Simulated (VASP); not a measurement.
# LaTiO3 (Pm-3m) in VASP: further runs

Runs on LaTiO3. Level: PBEsol. Tasks: single point.

All numbers are computed with VASP 6.6.1; they aren't measurements. Logs are shortened: lines on timing, memory, paths and dates and some standing lists are left out, and cuts for length are marked.

## (1) The cell of the first run

Symmetry: Pm-3m, No. 221, cubic system. Conventional cell: a = 3.920 Å, b = 3.920 Å, c = 3.920 Å, α = 90.00°, β = 90.00°, γ = 90.00°. La (site symmetry m-3m) has 12 O at 2.77 Å and 8 Ti at 3.39 Å within 3.7 Å. Ti (site symmetry m-3m) has 6 O at 1.96 Å within 2.6 Å. Within 2.6 Å of O (site symmetry 4/mmm) lie 2 Ti at 1.96 Å.

## (2) Single point, PBEsol

Contents of INCAR:

```
PREC     = Accurate       # precision mode
ENCUT    = 600            # plane-wave cutoff, eV
EDIFF    = 1E-6           # SCF threshold, eV
ISMEAR   = 1              # smearing method
SIGMA    = 0.2            # smearing width, eV
LREAL    = F              # projectors in reciprocal space
LASPH    = T              # aspherical terms in the spheres
NELM     = 200            # most SCF steps
ALGO     = Normal         # electronic algorithm
ISIF     = 2              # what is computed and relaxed
LWAVE    = F              # write WAVECAR
LCHARG   = F              # write CHGCAR
GGA      = PS             # functional
NBANDS   = 28             # bands
GGA_COMPAT= F            
LMAXMIX  = 6              # l up to which the mixer works
```

Contents of KPOINTS:

```
Automatic mesh
0
Gamma
  2 2 2
```

Contents of POSCAR:

```
LaTiO3
1.0
    3.9200000000      0.0000000000      0.0000000000
    0.0000000000      3.9200000000      0.0000000000
    0.0000000000      0.0000000000      3.9200000000
La Ti O
1 1 3
Direct
    0.0000000000      0.0000000000      0.0000000000
    0.5000000000      0.5000000000      0.5000000000
    0.5000000000      0.5000000000      0.0000000000
    0.0000000000      0.5000000000      0.5000000000
    0.5000000000      0.0000000000      0.5000000000
```

Potentials or basis: VASP PAW PBE potentials, release 64 (La, Ti_sv, O).

On the command line:

```bash
cat potpaw_PBE.64/La/POTCAR potpaw_PBE.64/Ti_sv/POTCAR potpaw_PBE.64/O/POTCAR > POTCAR
mpirun -np 1 vasp_std > vasp.out
```

OUTCAR:

```text
PREC = Accurate
   ENCUT = 600
   EDIFF = 1E-6
   ISMEAR = 1
   LREAL = F
   LASPH = T
   NELM = 200
   ISIF = 2
   GGA = PS

 ion  position               nearest neighbor table
   1  0.000  0.000  0.000-   3 2.77   4 2.77   5 2.77   4 2.77   5 2.77   3 2.77   4 2.77   4 2.77
                             3 2.77   5 2.77   5 2.77   3 2.77
   2  0.500  0.500  0.500-   3 1.96   4 1.96   5 1.96   3 1.96   5 1.96   4 1.96
   3  0.500  0.500  0.000-   2 1.96   2 1.96   1 2.77   1 2.77   1 2.77   1 2.77
   4  0.000  0.500  0.500-   2 1.96   2 1.96   1 2.77   1 2.77   1 2.77   1 2.77
   5  0.500  0.000  0.500-   2 1.96   2 1.96   1 2.77   1 2.77   1 2.77   1 2.77

  LATTYP: Found a simple cubic cell.
 ALAT       =     3.9200000000

  Lattice vectors:

 A1 = (   3.9200000000,   0.0000000000,   0.0000000000)
 A2 = (   0.0000000000,   3.9200000000,   0.0000000000)
 A3 = (   0.0000000000,   0.0000000000,   3.9200000000)

Analysis of symmetry for initial positions (statically):
=====================================================================
 Subroutine PRICEL returns:
 Original cell was already a primitive cell.

 Routine SETGRP: Setting up the symmetry group for a
 simple cubic supercell.

 Subroutine GETGRP returns: Found 48 space group operations
 (whereof 48 operations were pure point group operations)
 out of a pool of 48 trial point group operations.

The static configuration has the point symmetry O_h .

Analysis of symmetry for dynamics (positions and initial velocities):
=====================================================================
 Subroutine PRICEL returns:
 Original cell was already a primitive cell.

 Routine SETGRP: Setting up the symmetry group for a
 simple cubic supercell.

 Subroutine GETGRP returns: Found 48 space group operations
 (whereof 48 operations were pure point group operations)
 out of a pool of 48 trial point group operations.

The dynamic configuration has the point symmetry O_h .

 Subroutine INISYM returns: Found 48 space group operations
 (whereof 48 operations are pure point group operations),
 and found     1 'primitive' translations

----------------------------------------------------------------------------------------

[... 75 lines left out ...]
   ENCUT  =  600.0 eV  44.10 Ry    6.64 a.u.   7.83  7.83  7.83*2*pi/ulx,y,z
   NELM   =    200;   NELMIN=  2; NELMDL= -5     # of ELM steps
   EDIFF  = 0.1E-05   stopping-criterion for ELM
   LREAL  =      F    real-space projection
   EDIFFG = 0.1E-04   stopping-criterion for IOM
   NSW    =      0    number of steps for IOM
   IBRION =     -1    ionic relax: 0-MD 1-quasi-New 2-CG
   NFREE  =      0    steps in history (QN), initial steepest desc. (CG)
   ISIF   =      2    stress and relaxation
   ISYM   =      2    0-nonsym 1-usesym 2-fastsym
   POTIM  = 0.5000    time-step for ionic-motion
   TEBEG  =    0.0;   TEEND  =   0.0 temperature during run
   PSTRESS=    0.0 pullay stress
   NELECT =      41.0000    total number of electrons
   NUPDOWN=      -1.0000    fix difference up-down
   EMIN   =  10.00;   EMAX   =-10.00  energy-range for DOS
   EFERMI =   0.00;   METHOD = LEGACY
   ISMEAR =     1;   SIGMA  =   0.20  broadening in eV -4-tet -1-fermi 0-gaus
   EFERMI_NEDOS =   21; number of points for ismear=-14 and -15
   IALGO  =     38    algorithm
   IMIX   =      4    mixing-type and parameters
     AMIX     =   0.40;   BMIX     =  1.00
     AMIX_MAG =   1.60;   BMIX_MAG =  1.00
  volume/ion in A,a.u.               =      12.05        81.30
  Fermi-wavevector in a.u.,A,eV,Ry     =   1.440069  2.721336 28.215755  2.073800
  Thomas-Fermi vector in A             =   2.558854
   LORBIT       =      0    0 simple, 1 ext, 2 COOP (PROOUT), +10 PAW based schemes
   GGA     = PS    functional components
   LHFCALC =     F    Hartree Fock is set to
   AEXX    =    0.0000 exact exchange contribution
   IVDW    =     0    specifies the selected vdW correction
   LEPSILON=     F    determine dielectric tensor
   LRPA    =     F    only Hartree local field effects (RPA)
 non-spin polarized calculation
 Methfessel and Paxton  Order N= 1 SIGMA  =   0.20
  energy-cutoff  :      600.00
  volume of cell :       60.24
 maximum number of plane-waves:      2040
 NGX is ok and might be reduce to    32
   NGX = 15   NGY = 15   NGZ = 15

 number of electron      40.9999977 magnetization

 Free energy of the ion-electron system (eV)
  ---------------------------------------------------
  ext. energy  EPLUGINS =         0.00000000
  ---------------------------------------------------
  free energy    TOTEN  =       -45.59898577 eV

  energy without entropy =      -45.58777521  energy(sigma->0) =      -45.59524892

 E-fermi :  10.0438     XC(G=0): -11.9599

 val. band max:        9.8744383742   @ k =   0.0000   0.0000   0.0000
 cond. band min:      10.0816604326   @ k =   0.5000   0.0000   0.0000
 fundamental gap:      0.2072220584
 Fermi energy:        10.0437599586

 k-point     1 :       0.0000    0.0000    0.0000
  band No.  band energies     occupation
      1     -47.2097      2.00000
      2     -23.6609      2.00000
      3     -23.6609      2.00000
      4     -23.6609      2.00000
      5     -23.4230      2.00000
      6      -9.8704      2.00000
[... 113 lines left out ...]
     27      11.9460     -0.00000
     28      12.3482     -0.00000

------------------------ aborting loop because EDIFF is reached ----------------------------------------

  FORCE on cell =-STRESS in cart. coord.  units (eV):
  Direction    XX          YY          ZZ          XY          YZ          ZX
  --------------------------------------------------------------------------------------
  -------------------------------------------------------------------------------------
  Total       -0.5199282     -0.5199282     -0.5199282      0.0000000      0.0000000      0.0000000
  in kB      -13.8291594    -13.8291594    -13.8291594      0.0000000      0.0000000      0.0000000
  external PRESSURE =     -13.8291594 kB  Pullay stress =       0.0000000 kB

 VOLUME and BASIS-vectors are now :
 -----------------------------------------------------------------------------
  energy-cutoff  :      600.00
  volume of cell :       60.24
      direct lattice vectors                 reciprocal lattice vectors
     3.920000000  0.000000000  0.000000000     0.255102041  0.000000000  0.000000000
     0.000000000  3.920000000  0.000000000     0.000000000  0.255102041  0.000000000
     0.000000000  0.000000000  3.920000000     0.000000000  0.000000000  0.255102041

 POSITION                                       TOTAL-FORCE (eV/Angst)
 -----------------------------------------------------------------------------------
      0.00000      0.00000      0.00000         0.000000      0.000000      0.000000
      1.96000      1.96000      1.96000         0.000000      0.000000      0.000000
      1.96000      1.96000      0.00000         0.000000      0.000000      0.000000
      0.00000      1.96000      1.96000         0.000000      0.000000      0.000000
      1.96000      0.00000      1.96000         0.000000      0.000000      0.000000
 -----------------------------------------------------------------------------------
    total drift:                                0.000000     -0.000000     -0.000000

  FREE ENERGIE OF THE ION-ELECTRON SYSTEM (eV)
  ---------------------------------------------------
  free  energy   TOTEN  =       -45.5989857713 eV

  energy  without entropy=      -45.5877752135  energy(sigma->0) =      -45.59524892
```

It took 15 s on 1 thread of Intel Xeon 6975P-C, shared host; peak memory 0.19 GiB.

Results:

```
Free energy : -45.5990 eV
Pressure    : -1.4 GPa
```

Levels at points of the mesh, in eV from the Fermi level:
| k point | band 16 | band 17 | band 18 | band 19 | band 20 | band 21 | band 22 | band 23 | band 24 | band 25 |
| --- | --- | --- | --- | --- | --- | --- | --- | --- | --- | --- |
| (0.00, 0.00, 0.00) | -4.28 | -4.28 | -2.92 | -2.92 | -2.92 | -0.17 | -0.17 | -0.17 | 0.35 | 0.35 |
| (0.50, 0.00, 0.00) | -5.24 | -5.02 | -5.02 | -3.39 | -3.39 | 0.04 | 1.29 | 1.49 | 1.49 | 1.56 |
| (0.50, 0.50, 0.00) | -5.90 | -4.25 | -4.21 | -4.21 | -3.03 | 1.34 | 1.34 | 1.58 | 1.63 | 1.69 |
| (0.50, 0.50, 0.50) | -5.97 | -5.97 | -2.99 | -2.99 | -2.99 | 1.40 | 1.40 | 1.40 | 1.71 | 1.90 |

Caveat: the k points lie up to 0.80 Å⁻¹ apart; the PAW data sets were made with another functional, which shifts forces and pressure a little; spin-orbit coupling is left out, which moves the levels of the heavy elements; an odd number of electrons without spin polarisation forces a metal; a magnetic or distorted state may lie lower; semilocal functionals often make such compounds metallic where correlation or magnetic order opens a gap, which also shifts bond lengths.

## (3) Single point, PBEsol

Contents of INCAR:

```
PREC     = Accurate       # precision mode
ENCUT    = 600            # plane-wave cutoff, eV
EDIFF    = 1E-6           # SCF threshold, eV
ISMEAR   = 1              # smearing method
SIGMA    = 0.2            # smearing width, eV
LREAL    = False          # projectors in reciprocal space
LASPH    = True           # aspherical terms in the spheres
NELM     = 200            # most SCF steps
ALGO     = Normal         # electronic algorithm
ISIF     = 2              # what is computed and relaxed
LWAVE    = False          # write WAVECAR
LCHARG   = False          # write CHGCAR
GGA      = PS             # functional
NBANDS   = 28             # bands
GGA_COMPAT= False        
LMAXMIX  = 6              # l up to which the mixer works
```

Contents of KPOINTS:

```
Automatic mesh
0
Gamma
  3 3 3
```

POSCAR is that of step 2.

Potentials or basis: VASP PAW PBE potentials, release 64 (La, Ti_sv, O).

On the command line:

```bash
cat potpaw_PBE.64/La/POTCAR potpaw_PBE.64/Ti_sv/POTCAR potpaw_PBE.64/O/POTCAR > POTCAR
mpirun -np 1 vasp_std > vasp.out
```

OUTCAR:

```text
PREC = Accurate
   ENCUT = 600
   EDIFF = 1E-6
   ISMEAR = 1
   LREAL = False
   LASPH = True
   NELM = 200
   ISIF = 2
   GGA = PS

 ion  position               nearest neighbor table
   1  0.000  0.000  0.000-   3 2.77   4 2.77   5 2.77   4 2.77   5 2.77   3 2.77   4 2.77   4 2.77
                             3 2.77   5 2.77   5 2.77   3 2.77
   2  0.500  0.500  0.500-   3 1.96   4 1.96   5 1.96   3 1.96   5 1.96   4 1.96
   3  0.500  0.500  0.000-   2 1.96   2 1.96   1 2.77   1 2.77   1 2.77   1 2.77
   4  0.000  0.500  0.500-   2 1.96   2 1.96   1 2.77   1 2.77   1 2.77   1 2.77
   5  0.500  0.000  0.500-   2 1.96   2 1.96   1 2.77   1 2.77   1 2.77   1 2.77

  LATTYP: Found a simple cubic cell.
[... 304 lines left out ...]
  -------------------------------------------------------------------------------------
  Total       -0.9459631     -0.9459631     -0.9459631      0.0000000      0.0000000     -0.0000000
  in kB      -25.1609230    -25.1609230    -25.1609230      0.0000000      0.0000000     -0.0000000
  external PRESSURE =     -25.1609230 kB  Pullay stress =       0.0000000 kB

 VOLUME and BASIS-vectors are now :
 -----------------------------------------------------------------------------
  energy-cutoff  :      600.00
  volume of cell :       60.24
      direct lattice vectors                 reciprocal lattice vectors
     3.920000000  0.000000000  0.000000000     0.255102041  0.000000000  0.000000000
     0.000000000  3.920000000  0.000000000     0.000000000  0.255102041  0.000000000
     0.000000000  0.000000000  3.920000000     0.000000000  0.000000000  0.255102041

 POSITION                                       TOTAL-FORCE (eV/Angst)
 -----------------------------------------------------------------------------------
      0.00000      0.00000      0.00000         0.000000      0.000000      0.000000
      1.96000      1.96000      1.96000         0.000000      0.000000      0.000000
      1.96000      1.96000      0.00000         0.000000      0.000000      0.000000
      0.00000      1.96000      1.96000         0.000000      0.000000      0.000000
      1.96000      0.00000      1.96000         0.000000      0.000000      0.000000
 -----------------------------------------------------------------------------------
    total drift:                                0.000000     -0.000000     -0.000000

  FREE ENERGIE OF THE ION-ELECTRON SYSTEM (eV)
  ---------------------------------------------------
  free  energy   TOTEN  =       -45.7982000101 eV

  energy  without entropy=      -45.8051103628  energy(sigma->0) =      -45.80050346
```

It took 15 s on 1 thread of Intel Xeon 6975P-C, shared host; peak memory 0.19 GiB.

Results:

```
Free energy : -45.7982 eV
Pressure    : -2.5 GPa
```

Levels at points of the mesh, in eV from the Fermi level:
```tsv
k point	band 18	band 19	band 20	band 21	band 22	band 23
(0.00, 0.00, 0.00)	-4.18	-4.18	-4.18	-1.37	-1.37	-1.37
```

Caveat: the k points lie up to 0.53 Å⁻¹ apart; the PAW data sets were made with another functional, which shifts forces and pressure a little; spin-orbit coupling is left out, which moves the levels of the heavy elements; an odd number of electrons without spin polarisation forces a metal; a magnetic or distorted state may lie lower; semilocal functionals often make such compounds metallic where correlation or magnetic order opens a gap, which also shifts bond lengths.

## (4) Single point, PBEsol

Contents of INCAR:

```
SYSTEM = LaTiO3
PREC = Accurate
ENCUT = 600
EDIFF = 1E-6
ISMEAR = 1
SIGMA = 0.2
LREAL = .FALSE.
LASPH = .TRUE.
NELM = 200
ALGO = Normal
ISIF = 2
LWAVE = .FALSE.
LCHARG = .FALSE.
GGA = PS
NBANDS = 28
GGA_COMPAT = .FALSE.
LMAXMIX = 6
```

Contents of KPOINTS:

```
Automatic mesh
0
G
  5 5 5
  0 0 0
```

POSCAR is that of step 3.

On the command line:

```bash
cat potpaw_PBE.64/La/POTCAR potpaw_PBE.64/Ti_sv/POTCAR potpaw_PBE.64/O/POTCAR > POTCAR
mpirun -np 1 vasp_std > vasp.out
```

It took 24 s on 1 thread of Intel Xeon 6975P-C, shared host; peak memory 0.2 GiB.

Results (log left out):

- Free energy: -45.7013 eV
- Pressure: -1.8 GPa

Levels at points of the mesh, in eV from the Fermi level:
```
           k point  band 17  band 18  band 19  band 20  band 21  band 22  band 23  band 24
(0.00, 0.00, 0.00)    -5.04    -3.72    -3.72    -3.72    -0.84    -0.84    -0.84    -0.25
```

Caveat: the PAW data sets were made with another functional, which shifts forces and pressure a little; spin-orbit coupling is left out, which moves the levels of the heavy elements; an odd number of electrons without spin polarisation forces a metal; a magnetic or distorted state may lie lower; semilocal functionals often make such compounds metallic where correlation or magnetic order opens a gap, which also shifts bond lengths.

## (5) Single point, PBEsol

Contents of INCAR:

```
PREC     = Accurate       # precision mode
ENCUT    = 600            # plane-wave cutoff, eV
EDIFF    = 1E-6           # SCF threshold, eV
ISMEAR   = 1              # smearing method
SIGMA    = 0.2            # smearing width, eV
LREAL    = F              # projectors in reciprocal space
LASPH    = T              # aspherical terms in the spheres
NELM     = 200            # most SCF steps
ALGO     = Normal         # electronic algorithm
ISIF     = 2              # what is computed and relaxed
LWAVE    = F              # write WAVECAR
LCHARG   = T              # write CHGCAR
GGA      = PS             # functional
LELF     = T              # ELF
LVHAR    = T            
NBANDS   = 28             # bands
GGA_COMPAT= F            
LMAXMIX  = 6              # l up to which the mixer works
```

Contents of KPOINTS:

```
regular mesh
0
Gamma
  6 6 6
```

POSCAR is that of step 4.

On the command line:

```bash
cat potpaw_PBE.64/La/POTCAR potpaw_PBE.64/Ti_sv/POTCAR potpaw_PBE.64/O/POTCAR > POTCAR
mpirun -np 1 vasp_std > vasp.out
```

It took 45 s on 1 thread of Intel Xeon 6975P-C, shared host; peak memory 0.21 GiB.

The run converged. Its results:

| Item | Value |
| --- | --- |
| Free energy | -45.7542 eV |
| Pressure | -2.1 GPa |

Levels at points of the mesh, in eV from the Fermi level:
| k point | band 17 | band 18 | band 19 | band 20 | band 21 | band 22 | band 23 | band 24 |
| --- | --- | --- | --- | --- | --- | --- | --- | --- |
| (0.00, 0.00, 0.00) | -4.98 | -3.66 | -3.66 | -3.66 | -0.77 | -0.77 | -0.77 | -0.20 |
| (0.50, 0.00, 0.00) | -5.70 | -5.70 | -4.12 | -4.12 | -0.53 | 0.91 | 1.05 | 1.05 |
| (0.50, 0.50, 0.00) | -4.99 | -4.90 | -4.90 | -3.74 | 0.96 | 0.96 | 1.20 | 1.27 |
| (0.50, 0.50, 0.50) | -6.63 | -3.70 | -3.70 | -3.70 | 1.02 | 1.02 | 1.02 | 1.33 |

Caveat: the PAW data sets were made with another functional, which shifts forces and pressure a little; spin-orbit coupling is left out, which moves the levels of the heavy elements; an odd number of electrons without spin polarisation forces a metal; a magnetic or distorted state may lie lower; semilocal functionals often make such compounds metallic where correlation or magnetic order opens a gap, which also shifts bond lengths.

## (6) Summary

| k mesh | gap on the mesh (eV) | pressure (GPa) |
| --- | --- | --- |
| 2 × 2 × 2 | none | -1.4 |
| 3 × 3 × 3 | none | -2.5 |
| 5 × 5 × 5 | none | -1.8 |
| 6 × 6 × 6 | none | -2.1 |

Alike in all rows: task single point; level PBEsol; potentials or basis VASP PAW PBE potentials, release 64 (La, Ti_sv, O); no spin polarisation; cell as given; cutoff (eV) 600; smearing methfessel-paxton 0.2 eV.

Caveats: some runs use coarse meshes; the PAW data sets were made with another functional, which shifts forces and pressure a little; spin-orbit coupling is left out, which moves the levels of the heavy elements; an odd number of electrons without spin polarisation forces a metal; a magnetic or distorted state may lie lower; semilocal functionals often make such compounds metallic where correlation or magnetic order opens a gap, which also shifts bond lengths.

Total energies depend on the potentials used, so only differences within one code and one set of settings carry meaning.
